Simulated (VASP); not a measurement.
# ReW (P-6m2) in VASP: single point with PBE

Aim: the single point of ReW with PBE.

Program: VASP 6.6.1. These are calculated values, not measurements. Logs are shortened: lines on timing, memory, paths and dates and some standing lists are left out, and cuts for length are marked.

## Step 1: The cell of the first run

Symmetry: P-6m2, No. 187, hexagonal system. The conventional cell has a = 3.003 Å, b = 3.003 Å, c = 4.908 Å, α = 90.00°, β = 90.00°, γ = 120.00°. Within 4.0 Å of Re (site symmetry -6m2) lie 6 Re at 3.00 Å and 6 W at 3.00 Å. Within 4.0 Å of W (site symmetry -6m2) lie 6 W at 3.00 Å and 6 Re at 3.00 Å.

## Step 2: Single point, PBE (Pt replaced by W, lengths x 1.054, strained)

The input, INCAR:

```
SYSTEM = ReW
PREC = Accurate
ENCUT = 520
EDIFF = 1E-6
ISMEAR = 0
SIGMA = 0.1
LREAL = .False.
LASPH = .True.
NELM = 100
ALGO = Normal
ISIF = 2
LWAVE = .False.
LCHARG = .True.
GGA = PE
LELF = .True.
LVHAR = .True.
NBANDS = 18
```

The input, KPOINTS:

```
regular mesh
0
Gamma
  9 9 4
  0 0 0
```

The input, POSCAR:

```
ReW
1.0
    3.0029003551      0.0000000000      0.0000000000
   -1.5014501776      2.6005879926      0.0000000000
    0.0000000000      0.0000000000      4.9082576788
Re W
1 1
Direct
    0.0000000000      0.0000000000      0.0000000000
    0.3333333300      0.6666666700      0.5000000000
```

Potentials or basis: VASP PAW PBE potentials, release 64 (Re, W_sv).

Started as:

```bash
> cat potpaw_PBE.64/Re/POTCAR potpaw_PBE.64/W_sv/POTCAR > POTCAR
> mpirun -np 1 vasp_std > vasp.out
```

OUTCAR:

```text
SYSTEM = ReW
   PREC = Accurate
   ENCUT = 520
   EDIFF = 1E-6
   ISMEAR = 0
   LREAL = .False.
   LASPH = .True.
   NELM = 100
   ISIF = 2
   GGA = PE

 ion  position               nearest neighbor table
   1  0.000  0.000  0.000-   2 3.00   2 3.00   2 3.00   2 3.00   2 3.00   2 3.00
   2  0.333  0.667  0.500-   1 3.00   1 3.00   1 3.00   1 3.00   1 3.00   1 3.00

  LATTYP: Found a hexagonal cell.
 ALAT       =     3.0029003551
 C/A-ratio  =     1.6345056773

  Lattice vectors:

 A1 = (   3.0029003551,   0.0000000000,   0.0000000000)
 A2 = (  -1.5014501776,   2.6005879926,   0.0000000000)
 A3 = (   0.0000000000,   0.0000000000,   4.9082576788)

Analysis of symmetry for initial positions (statically):
=====================================================================
 Subroutine PRICEL returns:
 Original cell was already a primitive cell.

 Routine SETGRP: Setting up the symmetry group for a
 hexagonal supercell.

 Subroutine GETGRP returns: Found 12 space group operations
 (whereof 12 operations were pure point group operations)
 out of a pool of 24 trial point group operations.

The static configuration has the point symmetry D_3h.

Analysis of symmetry for dynamics (positions and initial velocities):
=====================================================================
 Subroutine PRICEL returns:
 Original cell was already a primitive cell.

 Routine SETGRP: Setting up the symmetry group for a
 hexagonal supercell.

 Subroutine GETGRP returns: Found 12 space group operations
 (whereof 12 operations were pure point group operations)
 out of a pool of 24 trial point group operations.

The dynamic configuration has the point symmetry D_3h.

 Subroutine INISYM returns: Found 12 space group operations
 (whereof 12 operations are pure point group operations),
 and found     1 'primitive' translations

----------------------------------------------------------------------------------------

                                     Primitive cell

  volume of cell :      38.3301

  direct lattice vectors                    reciprocal lattice vectors
     3.002900355  0.000000000  0.000000000     0.333011383  0.192264212  0.000000000
    -1.501450178  2.600587993  0.000000000     0.000000000  0.384528423  0.000000000
     0.000000000  0.000000000  4.908257679     0.000000000  0.000000000  0.203738285

  length of vectors
     3.002900355  3.002900355  4.908257679     0.384528423  0.384528423  0.203738285

  position of ions in fractional coordinates (direct lattice)
     0.000000000  0.000000000  0.000000000
     0.333333330  0.666666670  0.500000000

  ion indices of the primitive-cell ions
   primitive index   ion index
                 1           1
                 2           2

----------------------------------------------------------------------------------------

 KPOINTS: regular mesh

Automatic generation of k-mesh.
 Grid dimensions read from file:
 generate k-points for:    9    9    4

 Generating k-lattice:

  Cartesian coordinates                     Fractional coordinates (reciprocal lattice)
     0.037001265  0.021362690  0.000000000     0.111111111  0.000000000  0.000000000
     0.000000000  0.042725380  0.000000000     0.000000000  0.111111111  0.000000000
     0.000000000  0.000000000  0.050934571     0.000000000  0.000000000  0.250000000

  Length of vectors
     0.042725380  0.042725380  0.050934571

  Shift w.r.t. Gamma in fractional coordinates (k-lattice)
     0.000000000  0.000000000  0.000000000

 Subroutine IBZKPT returns following result:
 ===========================================

 Found     36 irreducible k-points:

 Following reciprocal coordinates:
            Coordinates               Weight
  0.000000  0.000000  0.000000      1.000000
  0.111111 -0.000000  0.000000      6.000000
  0.222222  0.000000  0.000000      6.000000
  0.333333 -0.000000  0.000000      6.000000
  0.444444  0.000000  0.000000      6.000000
  0.111111  0.111111  0.000000      6.000000
[... 16 lines left out ...]
  0.333333  0.222222  0.250000     24.000000
  0.333333  0.333333  0.250000      4.000000
 [... further k-points ...]
   k-points           NKPTS =     36   k-points in BZ     NKDIM =     36   number of bands    NBANDS=     18
   number of dos      NEDOS =    301   number of ions     NIONS =      2
   total plane-waves  NPLWV =  23040
   dimension x,y,z NGX =    24 NGY =   24 NGZ =   40
   dimension x,y,z NGXF=    48 NGYF=   48 NGZF=   80
   ions per type =               1   1
   NGX,Y,Z   is equivalent  to a cutoff of  13.29, 13.29, 13.55 a.u.
   NGXF,Y,Z  is equivalent  to a cutoff of  26.57, 26.57, 27.10 a.u.
 SYSTEM =  ReW
   PREC   = accura    normal or accurate (medium, high low for compatibility)
   ISTART =      0    job   : 0-new  1-cont  2-samecut
   ICHARG =      2    charge: 1-file 2-atom 10-const
   ISPIN  =      1    spin polarized calculation?
   LNONCOLLINEAR =      F non collinear calculations
   LSORBIT =      F    spin-orbit coupling
   LASPH  =      T    aspherical Exc in radial PAW
   ENCUT  =  520.0 eV  38.22 Ry    6.18 a.u.   5.58  5.58  9.13*2*pi/ulx,y,z
   NELM   =    100;   NELMIN=  2; NELMDL= -5     # of ELM steps
   EDIFF  = 0.1E-05   stopping-criterion for ELM
   LREAL  =      F    real-space projection
[... 7 lines left out ...]
   TEBEG  =    0.0;   TEEND  =   0.0 temperature during run
   PSTRESS=    0.0 pullay stress
   NELECT =      21.0000    total number of electrons
   NUPDOWN=      -1.0000    fix difference up-down
   EMIN   =  10.00;   EMAX   =-10.00  energy-range for DOS
   EFERMI =   0.00;   METHOD = LEGACY
   ISMEAR =     0;   SIGMA  =   0.10  broadening in eV -4-tet -1-fermi 0-gaus
   EFERMI_NEDOS =   21; number of points for ismear=-14 and -15
   IALGO  =     38    algorithm
   IMIX   =      4    mixing-type and parameters
     AMIX     =   0.40;   BMIX     =  1.00
     AMIX_MAG =   1.60;   BMIX_MAG =  1.00
  volume/ion in A,a.u.               =      19.17       129.33
  Fermi-wavevector in a.u.,A,eV,Ry     =   1.339578  2.531435 24.415234  1.794469
  Thomas-Fermi vector in A             =   2.467959
   LORBIT       =      0    0 simple, 1 ext, 2 COOP (PROOUT), +10 PAW based schemes
   GGA     = PE    functional components
   LHFCALC =     F    Hartree Fock is set to
   AEXX    =    0.0000 exact exchange contribution
   IVDW    =     0    specifies the selected vdW correction
   LEPSILON=     F    determine dielectric tensor
   LRPA    =     F    only Hartree local field effects (RPA)
 non-spin polarized calculation
 Gauss-broadening in eV      SIGMA  =   0.10
  energy-cutoff  :      520.00
  volume of cell :       38.33
 maximum number of plane-waves:      1050
 NGX is ok and might be reduce to    24
   NGX = 11   NGY = 11   NGZ = 19

 number of electron      21.0000000 magnetization

 Free energy of the ion-electron system (eV)
  ---------------------------------------------------
  ext. energy  EPLUGINS =         0.00000000
  ---------------------------------------------------
  free energy    TOTEN  =       -23.71390448 eV

  energy without entropy =      -23.69582665  energy(sigma->0) =      -23.70486556

 E-fermi :   6.7169     XC(G=0): -12.4466

 val. band max:        6.7149516014   @ k =   0.3333   0.1111   0.2500
 cond. band min:       6.7175903984   @ k =   0.3333   0.2222   0.0000
 fundamental gap:      0.0026387970
 Fermi energy:         6.7168807771

 k-point     1 :       0.0000    0.0000    0.0000
  band No.  band energies     occupation
      1     -67.2709      2.00000
      2     -31.4001      2.00000
      3     -31.1072      2.00000
      4     -31.1072      2.00000
      5      -1.4016      2.00000
      6       1.8390      2.00000
[... 10 lines left out ...]
     17      14.1165      0.00000
     18      19.8096      0.00000

 k-point     2 :       0.1111   -0.0000    0.0000
  band No.  band energies     occupation
      1     -67.2669      2.00000
      2     -31.3924      2.00000
      3     -31.1683      2.00000
      4     -31.1217      2.00000
      5      -1.0135      2.00000
      6       2.2052      2.00000
[... 10 lines left out ...]
     17      14.0474      0.00000
     18      20.5463      0.00000

 k-point     3 :       0.2222    0.0000    0.0000
  band No.  band energies     occupation
      1     -67.2568      2.00000
      2     -31.3729      2.00000
      3     -31.3209      2.00000
      4     -31.1582      2.00000
      5       0.0426      2.00000
      6       2.9865      2.00000
[... 10 lines left out ...]
     17      13.7877      0.00000
     18      19.6485      0.00000

 k-point     4 :       0.3333   -0.0000    0.0000
  band No.  band energies     occupation
      1     -67.2453      2.00000
      2     -31.4904      2.00000
      3     -31.3505      2.00000
      4     -31.1993      2.00000
      5       1.3725      2.00000
      6       3.0740      2.00000
[... 10 lines left out ...]
     17      14.9176      0.00000
     18      16.3672      0.00000

 k-point     5 :       0.4444    0.0000    0.0000
  band No.  band energies     occupation
      1     -67.2378      2.00000
      2     -31.5989      2.00000
      3     -31.3359      2.00000
      4     -31.2260      2.00000
      5       2.2383      2.00000
      6       2.7687      2.00000
[... 10 lines left out ...]
     17      14.2092      0.00000
     18      16.3478      0.00000

 k-point     6 :       0.1111    0.1111    0.0000
  band No.  band energies     occupation
      1     -67.2599      2.00000
      2     -31.3788      2.00000
      3     -31.2697      2.00000
      4     -31.1527      2.00000
      5      -0.2838      2.00000
      6       2.8361      2.00000
[... 307 lines left out ...]
 k-point    21 :       0.4444    0.1111    0.2500
  band No.  band energies     occupation
      1     -67.2358      2.00000
      2     -31.5939      2.00000
      3     -31.3315      2.00000
      4     -31.2679      2.00000
      5       2.2960      2.00000
      6       3.0483      2.00000
[... 10 lines left out ...]
     17      14.7624      0.00000
     18      15.1622      0.00000

 k-point    22 :       0.2222    0.2222    0.2500
  band No.  band energies     occupation
      1     -67.2402      2.00000
      2     -31.4985      2.00000
      3     -31.3407      2.00000
      4     -31.2849      2.00000
      5       2.4073      2.00000
      6       3.3880      2.00000
[... 10 lines left out ...]
     17      15.1089      0.00000
     18      16.9702      0.00000

 k-point    23 :       0.3333    0.2222    0.2500
  band No.  band energies     occupation
      1     -67.2345      2.00000
      2     -31.5368      2.00000
      3     -31.3516      2.00000
      4     -31.3288      2.00000
      5       2.9419      2.00000
      6       3.6911      2.00000
[... 10 lines left out ...]
     17      14.6996      0.00000
     18      15.4792      0.00000

 k-point    24 :       0.3333    0.3333    0.2500
  band No.  band energies     occupation
      1     -67.2325      2.00000
      2     -31.4638      2.00000
      3     -31.4621      2.00000
      4     -31.3247      2.00000
      5       3.7004      2.00000
      6       3.7660      2.00000
[... 10 lines left out ...]
     17      14.7749      0.00000
     18      16.6879      0.00000

 [... further k-points ...]
[... 5 lines left out ...]
  --------------------------------------------------------------------------------------
  -------------------------------------------------------------------------------------
  Total      -10.1041215    -10.1041215     -9.6755964      0.0000000      0.0000000      0.0000000
  in kB     -422.3469012   -422.3469012   -404.4347821      0.0000000      0.0000000      0.0000000
  external PRESSURE =    -416.3761948 kB  Pullay stress =       0.0000000 kB

 VOLUME and BASIS-vectors are now :
 -----------------------------------------------------------------------------
  energy-cutoff  :      520.00
  volume of cell :       38.33
      direct lattice vectors                 reciprocal lattice vectors
     3.002900355  0.000000000  0.000000000     0.333011383  0.192264212  0.000000000
    -1.501450178  2.600587993  0.000000000     0.000000000  0.384528423  0.000000000
     0.000000000  0.000000000  4.908257679     0.000000000  0.000000000  0.203738285

 POSITION                                       TOTAL-FORCE (eV/Angst)
 -----------------------------------------------------------------------------------
      0.00000      0.00000      0.00000         0.000000      0.000000      0.000000
     -0.00000      1.73373      2.45413         0.000000     -0.000000      0.000000
 -----------------------------------------------------------------------------------
    total drift:                                0.000016     -0.000009     -0.000000

  FREE ENERGIE OF THE ION-ELECTRON SYSTEM (eV)
  ---------------------------------------------------
  free  energy   TOTEN  =       -23.7139044771 eV

  energy  without entropy=      -23.6958266508  energy(sigma->0) =      -23.70486556
```

Run time: 10 s. Hardware: 1 thread of Intel Xeon 6975P-C (Granite Rapids), shared host; peak memory 0.17 GiB.

What came out:

```
Free energy            : -23.7139 eV
Pressure               : -41.6 GPa
Band gap on the k mesh : zero (an odd number of electrons rules out a gap without spin polarisation)
```

Caveat: the cell differs from its parent crystal (Pt replaced by W, lengths x 1.054, strained); the cell stands under tension; spin-orbit coupling is left out, which moves the levels of the heavy elements.
